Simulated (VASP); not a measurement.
# ZnGe3 (I4/mmm) in VASP: notebook, part 2 of 2

VASP 6.6.1. Earlier steps stand in the parts before.

## Step 3: Single point, PBE (Mg replaced by Zn, lengths x 0.977, strained)

INCAR

```
SYSTEM = ZnGe3
  ALGO = Normal
  EDIFF = 1E-6
  ENCUT = 520
  GGA = PE
  ISIF = 2
  ISMEAR = 0
  LASPH = .True.
  LCHARG = .False.
  LREAL = .False.
  LWAVE = .False.
  NBANDS = 35
  NELM = 100
  PREC = Accurate
  SIGMA = 0.1
```

KPOINTS

```
k-points
0
Gamma
  6 6 6
  0 0 0
```

POSCAR

```
ZnGe3
1.0
   -2.0766002612      2.0766002612      4.4401547961
    2.0766002612     -2.0766002612      4.4401547961
    2.0766002612      2.0766002612     -4.4401547961
Zn Ge
1 3
Direct
    0.0000000000      0.0000000000      0.0000000000
    0.5000000000      0.5000000000      0.0000000000
    0.7500000000      0.2500000000      0.5000000000
    0.2500000000      0.7500000000      0.5000000000
```

Potentials or basis: VASP PAW PBE potentials, release 64 (Zn, Ge_d).

Launch:

```sh
$ cat potpaw_PBE.64/Zn/POTCAR potpaw_PBE.64/Ge_d/POTCAR > POTCAR
$ mpirun -np 1 vasp_std > vasp.out
```

OUTCAR:

```text
SYSTEM = ZnGe3
   EDIFF = 1E-6
   ENCUT = 520
   GGA = PE
   ISIF = 2
   ISMEAR = 0
   LASPH = .True.
   LREAL = .False.
   NELM = 100
   PREC = Accurate

 ion  position               nearest neighbor table
   1  0.000  0.000  0.000-   2 2.94   2 2.94   2 2.94   2 2.94
   2  0.500  0.500  0.000-   1 2.94   1 2.94   1 2.94   1 2.94
   3  0.750  0.250  0.500-
   4  0.250  0.750  0.500-

  LATTYP: Found a body centered tetragonal cell.
 ALAT       =     4.1532005224
 C/A-ratio  =     2.1381846468

  Lattice vectors:

 A1 = (  -2.0766002612,   2.0766002612,   4.4401547961)
 A2 = (   2.0766002612,  -2.0766002612,   4.4401547961)
 A3 = (   2.0766002612,   2.0766002612,  -4.4401547961)

Analysis of symmetry for initial positions (statically):
=====================================================================
 Subroutine PRICEL returns:
 Original cell was already a primitive cell.

 Routine SETGRP: Setting up the symmetry group for a
 body centered tetragonal supercell.

 Subroutine GETGRP returns: Found 16 space group operations
 (whereof 16 operations were pure point group operations)
 out of a pool of 16 trial point group operations.

The static configuration has the point symmetry D_4h.

Analysis of symmetry for dynamics (positions and initial velocities):
=====================================================================
 Subroutine PRICEL returns:
 Original cell was already a primitive cell.

 Routine SETGRP: Setting up the symmetry group for a
 body centered tetragonal supercell.

 Subroutine GETGRP returns: Found 16 space group operations
 (whereof 16 operations were pure point group operations)
 out of a pool of 16 trial point group operations.

The dynamic configuration has the point symmetry D_4h.

 Subroutine INISYM returns: Found 16 space group operations
 (whereof 16 operations are pure point group operations),
 and found     1 'primitive' translations

----------------------------------------------------------------------------------------

                                     Primitive cell

  volume of cell :      76.5886

  direct lattice vectors                    reciprocal lattice vectors
    -2.076600261  2.076600261  4.440154796     0.000000000  0.240778165  0.112608687
     2.076600261 -2.076600261  4.440154796     0.240778165  0.000000000  0.112608687
     2.076600261  2.076600261 -4.440154796     0.240778165  0.240778165  0.000000000

  length of vectors
     5.323486818  5.323486818  5.323486818     0.265809783  0.265809783  0.340511746

  position of ions in fractional coordinates (direct lattice)
     0.000000000  0.000000000  0.000000000
     0.500000000  0.500000000  0.000000000
     0.750000000  0.250000000  0.500000000
     0.250000000  0.750000000  0.500000000

  ion indices of the primitive-cell ions
   primitive index   ion index
                 1           1
                 2           2
                 3           3
                 4           4

----------------------------------------------------------------------------------------

 KPOINTS: k-points

Automatic generation of k-mesh.
 Grid dimensions read from file:
 generate k-points for:    6    6    6

 Generating k-lattice:

  Cartesian coordinates                     Fractional coordinates (reciprocal lattice)
     0.000000000  0.040129694  0.018768114     0.166666667  0.000000000  0.000000000
     0.040129694  0.000000000  0.018768114     0.000000000  0.166666667  0.000000000
     0.040129694  0.040129694  0.000000000     0.000000000  0.000000000  0.166666667

  Length of vectors
     0.044301631  0.044301631  0.056751958

  Shift w.r.t. Gamma in fractional coordinates (k-lattice)
     0.000000000  0.000000000  0.000000000

 Subroutine IBZKPT returns following result:
 ===========================================

 Found     30 irreducible k-points:

 Following reciprocal coordinates:
            Coordinates               Weight
  0.000000  0.000000  0.000000      1.000000
  0.166667  0.000000 -0.000000      8.000000
  0.333333  0.000000 -0.000000      8.000000
  0.500000  0.000000 -0.000000      4.000000
  0.166667  0.166667 -0.000000      8.000000
  0.333333  0.166667 -0.000000     16.000000
[... 16 lines left out ...]
 -0.333333 -0.333333  0.166667      8.000000
 -0.166667 -0.333333  0.166667      8.000000
 [... further k-points ...]
   k-points           NKPTS =     30   k-points in BZ     NKDIM =     30   number of bands    NBANDS=     35
   number of dos      NEDOS =    301   number of ions     NIONS =      4
   total plane-waves  NPLWV =  64000
   dimension x,y,z NGX =    40 NGY =   40 NGZ =   40
   dimension x,y,z NGXF=    80 NGYF=   80 NGZF=   80
   ions per type =               1   3
   NGX,Y,Z   is equivalent  to a cutoff of  12.49, 12.49, 12.49 a.u.
   NGXF,Y,Z  is equivalent  to a cutoff of  24.98, 24.98, 24.98 a.u.
 SYSTEM =  ZnGe3
   PREC   = accura    normal or accurate (medium, high low for compatibility)
   ISTART =      0    job   : 0-new  1-cont  2-samecut
   ICHARG =      2    charge: 1-file 2-atom 10-const
   ISPIN  =      1    spin polarized calculation?
   LNONCOLLINEAR =      F non collinear calculations
   LSORBIT =      F    spin-orbit coupling
   LASPH  =      T    aspherical Exc in radial PAW
   ENCUT  =  520.0 eV  38.22 Ry    6.18 a.u.   9.90  9.90  9.90*2*pi/ulx,y,z
   NELM   =    100;   NELMIN=  2; NELMDL= -5     # of ELM steps
   EDIFF  = 0.1E-05   stopping-criterion for ELM
   LREAL  =      F    real-space projection
   EDIFFG = 0.1E-04   stopping-criterion for IOM
   NSW    =      0    number of steps for IOM
   IBRION =     -1    ionic relax: 0-MD 1-quasi-New 2-CG
   NFREE  =      0    steps in history (QN), initial steepest desc. (CG)
   ISIF   =      2    stress and relaxation
   ISYM   =      2    0-nonsym 1-usesym 2-fastsym
   POTIM  = 0.5000    time-step for ionic-motion
   TEBEG  =    0.0;   TEEND  =   0.0 temperature during run
   PSTRESS=    0.0 pullay stress
   NELECT =      54.0000    total number of electrons
   NUPDOWN=      -1.0000    fix difference up-down
   EMIN   =  10.00;   EMAX   =-10.00  energy-range for DOS
   EFERMI =   0.00;   METHOD = LEGACY
   ISMEAR =     0;   SIGMA  =   0.10  broadening in eV -4-tet -1-fermi 0-gaus
   EFERMI_NEDOS =   21; number of points for ismear=-14 and -15
   IALGO  =     38    algorithm
   IMIX   =      4    mixing-type and parameters
     AMIX     =   0.40;   BMIX     =  1.00
     AMIX_MAG =   1.60;   BMIX_MAG =  1.00
  volume/ion in A,a.u.               =      19.15       129.21
  Fermi-wavevector in a.u.,A,eV,Ry     =   1.457085  2.753491 28.886470  2.123096
  Thomas-Fermi vector in A             =   2.573927
   LORBIT       =      0    0 simple, 1 ext, 2 COOP (PROOUT), +10 PAW based schemes
   GGA     = PE    functional components
   LHFCALC =     F    Hartree Fock is set to
   AEXX    =    0.0000 exact exchange contribution
   IVDW    =     0    specifies the selected vdW correction
   LEPSILON=     F    determine dielectric tensor
   LRPA    =     F    only Hartree local field effects (RPA)
 non-spin polarized calculation
 Gauss-broadening in eV      SIGMA  =   0.10
  energy-cutoff  :      520.00
  volume of cell :       76.59
 maximum number of plane-waves:      2077
   NGX = 19   NGY = 19   NGZ = 19

 number of electron      54.0000012 magnetization

 Free energy of the ion-electron system (eV)
  ---------------------------------------------------
  ext. energy  EPLUGINS =         0.00000000
  ---------------------------------------------------
  free energy    TOTEN  =       -13.57705396 eV

  energy without entropy =      -13.57096268  energy(sigma->0) =      -13.57400832

 E-fermi :   5.4043     XC(G=0): -11.0256

 val. band max:        5.3908818131   @ k =  -0.1667   0.1667   0.1667
 cond. band min:       5.4434332979   @ k =   0.5000   0.5000   0.1667
 fundamental gap:      0.0525514848
 Fermi energy:         5.4042767481

 k-point     1 :       0.0000    0.0000    0.0000
  band No.  band energies     occupation
      1     -19.4178      2.00000
      2     -19.3819      2.00000
      3     -19.3730      2.00000
      4     -19.3612      2.00000
      5     -19.3612      2.00000
      6     -19.3384      2.00000
[... 27 lines left out ...]
     34      13.4927      0.00000
     35      13.7821      0.00000
[... 843 lines left out ...]
      5     -19.3671      2.00000
      6     -19.3338      2.00000
[... 27 lines left out ...]
     34      12.2536      0.00000
     35      12.8759      0.00000

 [... further k-points ...]

------------------------ aborting loop because EDIFF is reached ----------------------------------------

  FORCE on cell =-STRESS in cart. coord.  units (eV):
  Direction    XX          YY          ZZ          XY          YZ          ZX
  --------------------------------------------------------------------------------------
  -------------------------------------------------------------------------------------
  Total       -0.5495903     -0.5495903     -1.1050399      0.0000000      0.0000000      0.0000000
  in kB      -11.4970314    -11.4970314    -23.1166361      0.0000000      0.0000000      0.0000000
  external PRESSURE =     -15.3702329 kB  Pullay stress =       0.0000000 kB

 VOLUME and BASIS-vectors are now :
 -----------------------------------------------------------------------------
  energy-cutoff  :      520.00
  volume of cell :       76.59
      direct lattice vectors                 reciprocal lattice vectors
    -2.076600261  2.076600261  4.440154796     0.000000000  0.240778165  0.112608687
     2.076600261 -2.076600261  4.440154796     0.240778165  0.000000000  0.112608687
     2.076600261  2.076600261 -4.440154796     0.240778165  0.240778165  0.000000000

 POSITION                                       TOTAL-FORCE (eV/Angst)
 -----------------------------------------------------------------------------------
      0.00000      0.00000      0.00000         0.000000     -0.000000     -0.000000
      0.00000      0.00000      4.44015         0.000000     -0.000000     -0.000000
     -0.00000      2.07660      2.22008        -0.000000      0.000000      0.000000
      2.07660     -0.00000      2.22008         0.000000      0.000000     -0.000000
 -----------------------------------------------------------------------------------
    total drift:                               -0.000000     -0.000000      0.000000

  FREE ENERGIE OF THE ION-ELECTRON SYSTEM (eV)
  ---------------------------------------------------
  free  energy   TOTEN  =       -13.5770539559 eV

  energy  without entropy=      -13.5709626826  energy(sigma->0) =      -13.57400832
```

OSZICAR:

```text
N       E                     dE             d eps       ncg     rms          rms(c)
DAV:   1     0.435128811878E+03    0.43513E+03   -0.26742E+04  2449   0.415E+03
DAV:   2     0.626006905210E+02   -0.37253E+03   -0.36320E+03  2100   0.771E+02
DAV:   3    -0.100167693540E+02   -0.72617E+02   -0.71834E+02  2222   0.201E+02
DAV:   4    -0.137336370350E+02   -0.37169E+01   -0.37037E+01  2438   0.513E+01
DAV:   5    -0.138013571064E+02   -0.67720E-01   -0.67703E-01  2294   0.800E+00    0.289E+00
DAV:   6    -0.136003503063E+02    0.20101E+00   -0.88719E-01  2785   0.137E+01    0.242E+00
DAV:   7    -0.135835479191E+02    0.16802E-01   -0.11938E-01  2273   0.350E+00    0.106E+00
DAV:   8    -0.135772957361E+02    0.62522E-02   -0.16421E-02  2344   0.109E+00    0.173E-01
DAV:   9    -0.135770426494E+02    0.25309E-03   -0.15705E-03  2539   0.458E-01    0.551E-02
DAV:  10    -0.135770500109E+02   -0.73615E-05   -0.44918E-04  2262   0.236E-01    0.219E-02
DAV:  11    -0.135770523075E+02   -0.22966E-05   -0.31378E-05  2514   0.785E-02    0.963E-03
DAV:  12    -0.135770537698E+02   -0.14623E-05   -0.24404E-06  1593   0.278E-02    0.248E-03
DAV:  13    -0.135770539559E+02   -0.18616E-06   -0.89038E-07  1194   0.176E-02
   1 F= -.13577054E+02 E0= -.13574008E+02  d E =-.609127E-02
```

Run time: 1.9 min. Hardware: 1 thread of Intel Xeon Platinum 8488C (Sapphire Rapids), shared host; peak memory 0.26 GiB.

Results:

- Free energy: -13.5771 eV
- Pressure: -1.5 GPa
- Band gap on the k mesh: zero (bands 27 and 28 overlap by 4.51 eV)

Caveat: the cell differs from its parent crystal (Mg replaced by Zn, lengths x 0.977, strained).

The gap in the log of VASP goes by the Fermi energy; the results here count the filled bands.